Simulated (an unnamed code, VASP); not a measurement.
# Cross-check of Ga8Sb5P3 (GaP0.40Sb0.60, zinc blende) between VASP and the unnamed code

One calculation is typed for both programs; each brings its own data sets. How far apart do they land? The cell is invented: As first built, before any earlier steps moved the atoms or strained the cell (in the runner's words): 1x2x2 conventional cells of the GaSb type (32 atoms: 6 P, 16 Ga, 10 Sb); Sb/P share their sites, the best of 600 random draws by like-pair counts in two shells; start lattice by linear mixing of the end members' cells; atoms moved at random by 0.02 A. It may not be a known or stable phase. Of the first pair: The structure shown is the end of the unnamed-code relaxation below.

Method: plane waves, with VASP 6.6.1 beside it; PBE and PBEsol, in the unnamed code.

### Step 1. Set-up

The cell holds 32 atoms: 6 P, 16 Ga and 10 Sb. Cell: a = 5.929 Å, b = 11.897 Å, c = 11.897 Å, α = 90.1°, β = 90.0°, γ = 90.0°. It derives from GaSb (GaSb type, space group 216), repeated 1×2×2. As first built, before any earlier steps moved the atoms or strained the cell (in the runner's words): 1x2x2 conventional cells of the GaSb type (32 atoms: 6 P, 16 Ga, 10 Sb); Sb/P share their sites, the best of 600 random draws by like-pair counts in two shells; start lattice by linear mixing of the end members' cells; atoms moved at random by 0.02 A.

### Step 2. The unnamed code: relaxation, PBE

The unnamed code runs on its default PAW (the set named soft_2) files.

This run makes the geometry at which the two programs are then compared.

input.yaml reads:

```yaml
crystal:
  lattice:
    - [5.92904, -0.00073, 0.00071]
    - [-0.00146, 11.89688, -0.00795]
    - [0.00142, -0.00795, 11.89688]
  atoms:
    - { symbol: P, position: [0.749, 0.11737, 0.12502] }
    - { symbol: P, position: [0.75025, 0.37546, 0.37478] }
    - { symbol: P, position: [0.24913, 0.87741, 0.11505] }
    - { symbol: P, position: [0.24905, 0.63519, 0.87281] }
    - { symbol: P, position: [0.74897, 0.62519, 0.63285] }
    - { symbol: P, position: [0.7484, 0.86791, 0.88234] }
    - { symbol: Ga, position: [0.98024, 0.98896, 0.00822] }
    - { symbol: Ga, position: [0.96011, 0.24873, 0.24857] }
    - { symbol: Ga, position: [0.49272, 0.99812, 0.22852] }
    - { symbol: Ga, position: [0.52104, 0.2388, 0.0107] }
    - { symbol: Ga, position: [0.00956, 0.99863, 0.49965] }
    - { symbol: Ga, position: [0.00948, 0.25061, 0.75154] }
    - { symbol: Ga, position: [0.5219, 0.98705, 0.76319] }
    - { symbol: Ga, position: [0.51278, 0.26077, 0.4894] }
    - { symbol: Ga, position: [0.03001, 0.51212, 0.99022] }
    - { symbol: Ga, position: [0.02989, 0.76005, 0.23806] }
    - { symbol: Ga, position: [0.51735, 0.49113, 0.25913] }
    - { symbol: Ga, position: [0.478, 0.75891, 0.99131] }
    - { symbol: Ga, position: [0.96013, 0.50162, 0.50156] }
    - { symbol: Ga, position: [0.98018, 0.74203, 0.76125] }
    - { symbol: Ga, position: [0.49269, 0.52173, 0.75214] }
    - { symbol: Ga, position: [0.52098, 0.73945, 0.51137] }
    - { symbol: Sb, position: [0.25043, 0.12744, 0.36593] }
    - { symbol: Sb, position: [0.24925, 0.37224, 0.12684] }
    - { symbol: Sb, position: [0.25105, 0.11668, 0.88299] }
    - { symbol: Sb, position: [0.25057, 0.38427, 0.62279] }
    - { symbol: Sb, position: [0.74851, 0.1246, 0.6256] }
    - { symbol: Sb, position: [0.74988, 0.38114, 0.87638] }
    - { symbol: Sb, position: [0.24905, 0.62338, 0.37795] }
    - { symbol: Sb, position: [0.75096, 0.62968, 0.12053] }
    - { symbol: Sb, position: [0.74984, 0.87385, 0.3691] }
    - { symbol: Sb, position: [0.25115, 0.86719, 0.63356] }
kpoints:
  mp_grid: { grid: [3, 2, 2], shift: [0.0, 0.5, 0.5] }
hamiltonian:
  xc: pbe
scf:
  occupations: { method: fermi_dirac, width: 0.01 }
output:
  forces: true
  stress: true
relax:
  f_tol: 0.02
  max_steps: 25
  cell: { stress_tol: 0.1 }
basis:
  ecutwfc: "520 eV"
```

On the command line:

```
$ dft run input.yaml --threads 8 --pin off --max-ram 15360MiB --backend cpu --events-out ev --progress --plain --runs-dir out
```

Numbers of over 12 decimals in the logs are rounded to 6 here.

What it wrote:

```text
The last accepted step is kept in <dir> (removed where the run ends without a failure and the disk answers)
Engine: dft, x86_64-unknown-linux-gnu
Pseudopotentials: kind: paw
Pseudopotential: P, paw, valence charge 5, recommended cutoff 420 eV (normal), P.paw
Pseudopotential: Ga, paw, valence charge 13, recommended cutoff 420 eV (normal), Ga.paw
Pseudopotential: Sb, paw, valence charge 15, recommended cutoff 420 eV (normal), Sb.paw
Functional definition: PBE
  parameter kappa = 0.804
  parameter beta = 0.066725
  exchange = pbe_x(kappa = kappa, mu = beta*pi^2/3)
  correlation = pbe_c(beta = beta)
Crystal: 32 atoms, lattice volume = 839.171 Å³
Basis set: ecut = 520 eV, 22603 PW (Γ), exchange–correlation on 90×180×180 points (8 copies of the dense FFT grid, shifted against one another)
Bands: 233, of which v1, the nominal top of the filled ones, is band 194 counted from 1 (193 counted from 0)
Symmetry: 1 space group operations
Space group: P1 (ITA 1), of the structure as read, at distance tolerance 9.4e-5 Å
k-points: 6 of 12 (time reversal used)
Non-local potential: P, projectors of the file, l = 0: 2, l = 1: 2, l = 2: 2
Non-local potential: Ga, projectors of the file, l = 0: 2, l = 1: 2, l = 2: 3, l = 3: 1
Non-local potential: Sb, projectors of the file, l = 0: 2, l = 1: 2, l = 2: 2, l = 3: 2
PAW form: soft (Blöchl's): semilocal exchange-correlation on the pseudo side does not see the compensation charge
PAW one-centre angular grid: P, 110 points (default); XC on 64 Gauss nodes
PAW one-centre angular grid: Ga, 590 points (default); XC on 64 Gauss nodes
PAW one-centre angular grid: Sb, 590 points (default); XC on 64 Gauss nodes
Initial density: superposition of atomic densities (neutral atoms: chi_scale 0, normalization atom), corrected by the library's trained network
Initial wavefunctions: pseudopotential atomic-orbital guess
Functional: x = pbe(κ = 0.804, μ = 0.219515), c = pbe(β = 0.066725)
SCF iter   1: F=—  HF=-129914.334478 eV  |F-HF|=—  |Δ(HF+E_count)|=         —  Δρ=1.48e-3  dr2=3.44e-2  ethr=1.77e-3  ⟨swp⟩=7.0  Hψ=5519  notcnv=0  defer=21
preconditioner: auto → Resta (q_TF=auto, 2.399 Å⁻¹)  ε∞=3.6  [insulator: Δε(μ)=0.547 eV  Ē_g=13.530 eV  σ=0.010 eV  W_gap=1.00  n_scr=192 (ndim 8)  ℏωp=21.8 eV  f_vac=0.057  D(μ)=0.00/eV (n_scr^D=0)  ε∞_Penn≈3.6]
SCF iter   2: F=—  HF=-129914.299752 eV  |F-HF|=—  |Δ(HF+E_count)|=   3.47e-2  Δρ=7.42e-4  dr2=7.30e-3  ethr=8.88e-6  ⟨swp⟩=3.0  Hψ=2732  notcnv=0  defer=193
SCF iter   3: F=—  HF=-129914.299592 eV  |F-HF|=—  |Δ(HF+E_count)|=   1.61e-4  Δρ=4.23e-4  dr2=2.09e-3  ethr=1.88e-6  ⟨swp⟩=2.0  Hψ=2110  notcnv=0  defer=193
SCF iter   4: F=—  HF=-129914.299881 eV  |F-HF|=—  |Δ(HF+E_count)|=   2.90e-4  Δρ=1.27e-4  dr2=3.20e-4  ethr=5.38e-7  ⟨swp⟩=2.0  Hψ=2110  notcnv=0  defer=193
SCF iter   5: F=—  HF=-129914.299989 eV  |F-HF|=—  |Δ(HF+E_count)|=   1.08e-4  Δρ=6.09e-5  dr2=4.55e-5  ethr=8.24e-8  ⟨swp⟩=2.0  Hψ=2069  notcnv=0  defer=193
SCF iter   6: F=—  HF=-129914.300182 eV  |F-HF|=—  |Δ(HF+E_count)|=   1.93e-4  Δρ=2.53e-5  dr2=9.07e-6  ethr=1.17e-8  ⟨swp⟩=2.0  Hψ=2069  notcnv=0  defer=193
SCF iter   7: F=—  HF=-129914.300185 eV  |F-HF|=—  |Δ(HF+E_count)|=   2.97e-6  Δρ=9.44e-6  dr2=1.82e-6  ethr=2.34e-9  ⟨swp⟩=2.2  Hψ=2070  notcnv=0  defer=193
SCF iter   8: F=—  HF=-129914.300187 eV  |F-HF|=—  |Δ(HF+E_count)|=   1.65e-6  Δρ=3.70e-6  dr2=2.29e-7  ethr=4.70e-10  ⟨swp⟩=3.5  Hψ=2345  notcnv=0  defer=193
SCF iter   9: F=-129914.300187 eV  HF=-129914.300187 eV  |F-HF|=1.43e-8  |Δ(HF+E_count)|=   8.50e-8  Δρ=1.34e-6  dr2=1.73e-8  ethr=2.58e-11  ⟨swp⟩=4.8  Hψ=4490  notcnv=0
SCF 1 converged in 9 iterations: F = -129914.300187 eV  dr2 = 1.73e-8
  greatest PAW one-centre occupation: 0.995 electrons in one spin orbital (limit 2), on the Sb atom at site 26 (counted from 0), in its partial waves of l = 2
relax step   1: F+E_penalty+E_count = -129914.30018713 eV  Δ(F+E_penalty+E_count) = +0.000e0 eV  max|allowed force component| = 8.398e-3 eV/Å  Δτ_max = 0.0000 Å  P = -0.006 GPa  Ω = 839.171 Å³  (9 SCF iters, dr2 threshold 1.00e-7 eV, accepted)
Initial density: handed on by an earlier stage of this run
Initial wavefunctions: pseudopotential atomic-orbital guess (no wavefunctions were taken with the density)
iter 1 solved again at ethr=2.97e-7 eV; its pass at ethr=3.10e-3 eV (dr2=1.15e-3 eV) is discarded
SCF iter   1: F=—  HF=-129914.300057 eV  |F-HF|=—  |Δ(HF+E_count)|=         —  Δρ=1.54e-6  dr2=2.93e-8  ethr=2.97e-7  ⟨swp⟩=6.2  Hψ=9786  notcnv=0
eigensolver tolerance schedule: the retry pair's looser diagonalisation over-reported the residual by 39335.49 of it (diagonalisation noise at an unbounded share of the residual, at the tolerance the schedule requests for it); recorded, not acted on — ethr = c·dr2/N_el stays at c = 1.0e-1
preconditioner: auto → Resta (q_TF=auto, 2.399 Å⁻¹)  ε∞=3.6  [insulator: Δε(μ)=0.534 eV  Ē_g=13.521 eV  σ=0.010 eV  W_gap=1.00  n_scr=192 (ndim 8)  ℏωp=21.8 eV  f_vac=0.050  D(μ)=0.00/eV (n_scr^D=0)  ε∞_Penn≈3.6]
SCF iter   2: F=—  HF=-129914.300187 eV  |F-HF|=—  |Δ(HF+E_count)|=   1.30e-4  Δρ=1.17e-6  dr2=1.36e-8  ethr=7.56e-12  ⟨swp⟩=5.0  Hψ=4063  notcnv=0
SCF iter   3: F=—  HF=-129914.300187 eV  |F-HF|=—  |Δ(HF+E_count)|=   2.34e-9  Δρ=6.23e-7  dr2=4.82e-9  ethr=3.51e-12  ⟨swp⟩=2.0  Hψ=2226  notcnv=0
SCF iter   4: F=-129914.300187 eV  HF=-129914.300187 eV  |F-HF|=1.64e-9  |Δ(HF+E_count)|=   7.19e-9  Δρ=3.12e-7  dr2=1.05e-9  ethr=1.00e-12  ⟨swp⟩=3.0  Hψ=4541  notcnv=0
SCF 2 converged in 4 iterations: F = -129914.300187 eV  dr2 = 1.05e-9
relax step   2: F+E_penalty+E_count = -129914.30018714 eV  Δ(F+E_penalty+E_count) = -1.241e-8 eV  max|allowed force component| = 8.397e-3 eV/Å  Δτ_max = 0.0000 Å  P = -0.006 GPa  Ω = 839.171 Å³  stress off target by 8.92e-3 GPa  SCF on the basis re-selected at this cell (its energy is not comparable with the rows above)  (4 SCF iters)
basis re-selected at this cell: Δ(F+E_penalty+E_count) = -1.241e-8 eV, ΔP = +0.000 GPa vs the last step (what re-selecting the basis moved, of the pressure what is left beyond the Pulay correction that the steps carried, after the strain that the cell walked since its last selection, with what the two solves' SCF thresholds leave and, on support functions, any second-order correction that the steps lacked; it is no m [...]
SCF converged after 4 iterations
Free energy (F): -129914.300187 eV
Harris-Foulkes:  -129914.300187 eV  (|F-HF|=1.64e-9)
Internal energy: -129914.300187 eV  (E = F + TS)
E sigma→0 (E₀):  -129914.300187 eV
Fermi energy:    7.636810 eV
--- Per-component energies (eV) ---
  E_band       = -3067.886110
  E_kinetic    = 4328.462538
  E_local      = -53216.460947  (includes V_loc(G=0)·N_el)
  E_nonlocal   = 10629.557927
  E_hartree    = 24514.047684
  E_xc         = -2848.438198
  E_vxc        = -2241.295843  (∫ρ·V_xc dr)
  E_paw        = -81004.771871  (= ΣΔE_a)
  E_vpaw       = -11596.242548  (= ΣTr[D̂ρ^β])
  E_aug_tail   = -0.000223  (compensation charges beyond the density's cutoff)
  E_ewald      = -32316.697097
  E_smearing   = -0.000000  (= −TS)
  E_closure    = -0.000000  (closes the sum)
  Σ components = -129914.300187   (vs F -129914.300187, Δ=0.00e0)
--- Forces (eV/Å), atoms counted from 1 ---
  atom   1  P     -0.00114480    -0.00204434     0.00438263
  atom   2  P     -0.00621507    -0.00598519     0.00570940
  atom   3  P     -0.00302174     0.00067901    -0.00574372
  atom   4  P     -0.00204591     0.00536483     0.00064201
  atom   5  P     -0.00136888    -0.00373208     0.00284313
  atom   6  P      0.00178034    -0.00256746     0.00136624
  atom   7  Ga    -0.00246682     0.00402421    -0.00190621
  atom   8  Ga     0.00729138     0.00258776    -0.00247295
  atom   9  Ga     0.00014043    -0.00140594    -0.00061905
  atom  10  Ga     0.00065306    -0.00331685     0.00429175
  atom  11  Ga    -0.00026240     0.00164742    -0.00138369
  atom  12  Ga     0.00057959     0.00053287    -0.00090636
  atom  13  Ga    -0.00390648    -0.00296149     0.00292395
  atom  14  Ga     0.00461493     0.00183564    -0.00106810
  atom  15  Ga     0.00365121     0.00353398    -0.00585286
  atom  16  Ga     0.00492888     0.00482927    -0.00209543
  atom  17  Ga     0.00395202    -0.00331258     0.00304394
  atom  18  Ga     0.00125822    -0.00349581     0.00286344
  atom  19  Ga     0.00756459     0.00221566    -0.00370017
  atom  20  Ga    -0.00288242     0.00132117    -0.00331638
  atom  21  Ga     0.00101445    -0.00002462     0.00098182
  atom  22  Ga     0.00092261    -0.00331186     0.00385922
  atom  23  Sb    -0.00174906     0.00326199    -0.00165135
  atom  24  Sb    -0.00350097     0.00312356    -0.00069667
  atom  25  Sb    -0.00037181     0.00767358    -0.00052220
  atom  26  Sb    -0.00293863     0.00234128    -0.00420363
  atom  27  Sb    -0.00100375    -0.00027168     0.00002012
  atom  28  Sb     0.00054040    -0.00237026     0.00419187
  atom  29  Sb    -0.00198524     0.00095672    -0.00295512
  atom  30  Sb    -0.00439563    -0.00793325     0.00733035
  atom  31  Sb     0.00094869    -0.00417994     0.00304056
  atom  32  Sb    -0.00058163     0.00098450    -0.00839674
  max |Σ_I F_I| component: 4.27e-7 eV/Å
--- Stress (GPa, compression-positive) ---
       -0.005199      -0.000782       0.000992
       -0.000782      -0.005819       0.002636
        0.000992       0.002636      -0.005899
  P = ⅓ Tr σ = -0.0056 GPa (-0.056 kbar)
--- Relaxed structure (1 steps of the walk, 1 accepted, 1 SCFs on fresh bases) ---
  F+E_penalty+E_count = -129914.30018714 eV   max|allowed force component| = 8.397e-3 eV/Å   (the final SCF, on the basis selected at the relaxed cell)
  cell:  # Å, volume = 839.1707 Å³
    - [5.92904, -0.00073, 0.00071]
    - [-0.00146, 11.89688, -0.00795]
    - [0.00142, -0.00795, 11.89688]
  atoms:
    - { symbol: P, position: [0.749, 0.117370, 0.125020] }
    - { symbol: P, position: [0.750250, 0.37546, 0.374780] }
    - { symbol: P, position: [0.24913, 0.87741, 0.115050] }
    - { symbol: P, position: [0.24905, 0.63519, 0.872810] }
    - { symbol: P, position: [0.74897, 0.625190, 0.63285] }
    - { symbol: P, position: [0.748400, 0.86791, 0.88234] }
    - { symbol: Ga, position: [0.98024, 0.988960, 0.00822] }
    - { symbol: Ga, position: [0.960110, 0.24873, 0.24857] }
    - { symbol: Ga, position: [0.49272, 0.998120, 0.228520] }
    - { symbol: Ga, position: [0.52104, 0.238800, 0.010700] }
    - { symbol: Ga, position: [0.00956, 0.998630, 0.499650] }
    - { symbol: Ga, position: [0.00948, 0.250610, 0.751540] }
    - { symbol: Ga, position: [0.521900, 0.987050, 0.763190] }
    - { symbol: Ga, position: [0.512780, 0.26077, 0.489400] }
    - { symbol: Ga, position: [0.030010, 0.512120, 0.990220] }
    - { symbol: Ga, position: [0.029890, 0.76005, 0.238060] }
    - { symbol: Ga, position: [0.517350, 0.491130, 0.259130] }
    - { symbol: Ga, position: [0.478, 0.75891, 0.991310] }
    - { symbol: Ga, position: [0.960130, 0.50162, 0.501560] }
    - { symbol: Ga, position: [0.98018, 0.742030, 0.76125] }
    - { symbol: Ga, position: [0.492690, 0.52173, 0.752140] }
    - { symbol: Ga, position: [0.52098, 0.739450, 0.51137] }
    - { symbol: Sb, position: [0.250430, 0.12744, 0.36593] }
    - { symbol: Sb, position: [0.249250, 0.372240, 0.126840] }
    - { symbol: Sb, position: [0.25105, 0.116680, 0.88299] }
    - { symbol: Sb, position: [0.250570, 0.38427, 0.62279] }
    - { symbol: Sb, position: [0.748510, 0.1246, 0.625600] }
    - { symbol: Sb, position: [0.74988, 0.381140, 0.876380] }
    - { symbol: Sb, position: [0.249050, 0.623380, 0.37795] }
    - { symbol: Sb, position: [0.750960, 0.62968, 0.12053] }
    - { symbol: Sb, position: [0.74984, 0.87385, 0.369100] }
    - { symbol: Sb, position: [0.251150, 0.867190, 0.63356] }
```

It took 50 s on 8 threads of Intel Xeon at 2.70GHz, shared host; peak memory 6.5 GiB.

[end of part 1 of 3]

[Lines on the potential files, build, host, timing and source positions are cut from VASP's logs without a mark.]

[Logs are printed without paths, hosts, clocks, repeated set-up lines and the standing remarks that a program may print on its own settings, such as how far it seeks lower states.]

[Hosts, paths, dates, database ids (printed as entryN), source tags and the programs' standing remarks are cut or masked in the printed files.]

[VASP runs that did not converge can be left out without a line of their own.]
